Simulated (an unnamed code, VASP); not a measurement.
# CsBr in two plane-wave programs, part 2 of 2

Aim: how closely do two programs agree when they are given the same cell, functional and k mesh?  The cell comes out of the VASP series on this material, whose earlier steps may have relaxed, scaled or displaced it; both programs get it as it stands.

VASP 6.6.1 and the unnamed code.

So far: Starting point; VASP: relaxation of cell and atoms, PBEsol; the unnamed code: relaxation of cell and atoms, PBEsol.

## (4) Differences

Known differences besides the PAW data sets themselves: both relaxations stop at a tolerance, which leaves soft axes loose, and VASP keeps its plane-wave basis; the cutoff is 420 eV in the unnamed code and 450 eV in VASP; the unnamed code makes its cores anew for this functional, VASP keeps those of its PBE data sets; VASP leaves aspherical gradient terms in its spheres out (LASPH is not set), the unnamed code keeps them; the unnamed code adds a Pulay correction to the stress that steers its cell, VASP none. Total energies have different zeros and are not compared.

Compared:

```
                                         quantity  unnamed  VASP  difference
                                      volume (Å³)   76.50  76.61     -0.15 %
edge a after relaxation, in the typed setting (Å)   4.245  4.247     -0.05 %
```

The walks stopped with -0.03 GPa left in the unnamed code and -0.01 GPa in VASP; each walk ends within a tolerance, so the volume difference is uncertain by about these residues over the bulk modulus, most in soft cells.

## (5) the unnamed code: relaxation of cell and atoms, PBEsol with D3(BJ)

The relaxed volume is the usual yardstick between codes: its relative difference is about their pressure difference at one cell divided by the bulk modulus. The cell compared in this pair holds 71.70 Å³, against 76.61 Å³ for the pair before.

The cell comes out of the VASP series on this material, whose earlier steps may have relaxed, scaled or displaced it; both programs get it as it stands.

The input, input.yaml:

```yaml
crystal:
  lattice:
    - [4.154300824, 0.0, 0.0]
    - [0.0, 4.154300824, 0.0]
    - [0.0, 0.0, 4.154300824]
  atoms:
    - { symbol: Cs, position: [0.0, 0.0, 0.0] }
    - { symbol: Br, position: [0.5, 0.5, 0.5] }
hamiltonian:
  xc: pbesol
  pseudopotentials: { kind: paw }
  dispersion: d3bj
kpoints:
  mp_grid: { grid: [6, 6, 6] }
scf:
  occupations: { method: gaussian, width: 0.03 }
relax:
  f_tol: 0.01
  max_steps: 60
  cell: { stress_tol: 0.05 }
output:
  forces: true
  stress: true
```

Command:

```console
$ dft run input.yaml --threads 4 --pin off --max-ram 9216MiB --backend cpu --events-out ev --progress --plain --runs-dir out
```

Numbers of over 12 decimals in the logs are rounded to 6 here.

The log of the run:

```text
[...]
Crystal: 2 atoms, lattice volume = 71.696 Å³
Basis set: ecut = 420 eV, 1365 PW (Γ), exchange–correlation on 60×60×60 points (8 copies of the dense FFT grid, shifted against one another)
Bands: 12, of which v1, the nominal top of the filled ones, is band 8 counted from 1 (7 counted from 0)
Symmetry: 48 space group operations
[...]
k-points: 20 of 216
[...]
-0.038810       0.000000      -0.000000
        0.000000      -0.038810       0.000000
       -0.000000       0.000000      -0.038810
  P = ⅓ Tr σ = -0.0388 GPa (-0.388 kbar)
--- Relaxed structure (2 steps of the walk, 2 accepted, 1 SCFs on fresh bases) ---
[...]
cell:  # Å, volume = 71.5550 Å³
    - [4.151578, 0, 0]
    - [0, 4.151578, 0]
    - [0, 0, 4.151578]
  atoms:
    - { symbol: Cs, position: [0, 0, 0] }
    - { symbol: Br, position: [0.5, 0.5, 0.5] }
[key lines of the parts left out:]
SCF converged after 4 iterations
Free energy (F): -8326.342044 eV
Fermi energy:    6.183346 eV
```

The job ended after 0.98 s (4 threads of Arm Neoverse V2, shared host; peak memory 0.34 GiB).

## (6) VASP: relaxation of cell and atoms, PBEsol with D3(BJ)

The same cell, functional, mesh and smearing now go to VASP, with its own data sets and cutoff.

The input, INCAR:

```
SYSTEM = CsBr
PREC = Accurate
ENCUT = 450
EDIFF = 1E-06
NELM = 100
ISMEAR = 0
SIGMA = 0.03
LREAL = .FALSE.
ALGO = Normal
GGA = PS
IVDW = 12
NBANDS = 14
LORBIT = 11
LWAVE = .FALSE.
LCHARG = .FALSE.
KPAR = 4
IBRION = 2
NSW = 50
ISIF = 3
EDIFFG = -0.006
```

The input, POSCAR:

```
CsBr
1.0
    4.1543008240      0.0000000000      0.0000000000
    0.0000000000      4.1543008240      0.0000000000
    0.0000000000      0.0000000000      4.1543008240
Cs Br
1 1
Direct
    0.0000000000      0.0000000000      0.0000000000
    0.5000000000      0.5000000000      0.5000000000
```

The input, KPOINTS:

```
Automatic mesh
0
Gamma
6 6 6
0 0 0
```

The projector-augmented-wave data sets are Cs_sv and Br (PBE family, release 64).

Command:

```console
$ mpirun -np 4 vasp_std
```

The log of the run:

```text
[banner, memory and clock lines left out]
running    4 mpi-ranks, on    1 nodes
[...]
[... a notice as in an earlier step ...]

 LDA part: xc-table for (Slater+PW92), standard interpolation
 POSCAR, INCAR and KPOINTS ok, starting setup
[...]
entering main loop
       N       E                     dE             d eps       ncg     rms          rms(c)
DAV:   1     0.841615338493E+02    0.84162E+02   -0.62127E+03   560   0.873E+02
DAV:   2    -0.647268698813E+00   -0.84809E+02   -0.78062E+02   774   0.160E+02
DAV:   3    -0.651282598902E+01   -0.58656E+01   -0.58428E+01   722   0.468E+01
DAV:   4    -0.655704836980E+01   -0.44222E-01   -0.44214E-01   656   0.480E+00
[...]
DAV:  11    -0.632859936541E+01   -0.26389E-05   -0.31159E-05   668   0.346E-02    0.656E-03
DAV:  12    -0.632859795463E+01    0.14108E-05   -0.34751E-06   674   0.125E-02    0.210E-03
DAV:  13    -0.632859800673E+01   -0.52094E-07   -0.49483E-07   328   0.396E-03
   1 F= -.68551946E+01 E0= -.68551946E+01  d E =-.685519E+01
[...]
reached required accuracy - stopping structural energy minimisation
```

Hardware: 4 MPI ranks of Intel Xeon 6975P-C (Granite Rapids), shared host.

Parts of OUTCAR (step 6):

```text
 Edisp (eV)   -0.52660

  Total       0.00013     0.00013     0.00013     0.00000    -0.00000     0.00000
  in kB       0.00292     0.00292     0.00292     0.00000    -0.00000     0.00000
  external pressure =        0.00 kB  Pullay stress =        0.00 kB

 POSITION                                       TOTAL-FORCE (eV/Angst)
 -----------------------------------------------------------------------------------
      0.00000      0.00000      0.00000         0.000000      0.000000      0.000000
      2.07715      2.07715      2.07715         0.000000      0.000000      0.000000
 -----------------------------------------------------------------------------------
    total drift:                                0.000000      0.000000     -0.000000

  FREE ENERGIE OF THE ION-ELECTRON SYSTEM (eV)
  ---------------------------------------------------
  free  energy   TOTEN  =        -6.8551945946 eV

  energy  without entropy=       -6.8551945946  energy(sigma->0) =       -6.85519459

[... 2 parts as in an earlier step ...]

[... 2 further parts left out ...]
[key lines of the parts left out:]
E-fermi :   0.3152
```

## (7) Differences

Both answers:

```
                                         quantity  unnamed  VASP  difference
                                      volume (Å³)   71.55  71.70     -0.20 %
edge a after relaxation, in the typed setting (Å)   4.152  4.154     -0.06 %
```

The walks stopped with -0.04 GPa left in the unnamed code and 0.00 GPa in VASP; each walk ends within a tolerance, so the volume difference is uncertain by about these residues over the bulk modulus, most in soft cells.

## (8) Summary of results

- difference in volume (relaxation of cell and atoms, PBEsol): -0.15 %
- difference in volume (relaxation of cell and atoms, PBEsol with D3(BJ)): -0.20 %

**Reading.** The difference in volume is -0.20 % (relaxation of cell and atoms, PBEsol with D3(BJ)), within the 1.2 % picked in this series as the mark of a large difference, as far as the stopping tolerances let one tell. Differences of this kind measure data sets and numerical settings, not the functional's error against experiment.

[Lines on the potential files, build, host, timing and source positions are cut from VASP's logs without a mark.]

[Logs are printed without paths, hosts, clocks, repeated set-up lines and the standing remarks that a program may print on its own settings, such as how far it seeks lower states.]

[Hosts, paths, dates, database ids (printed as entryN), source tags and the programs' standing remarks are cut or masked in the printed files.]
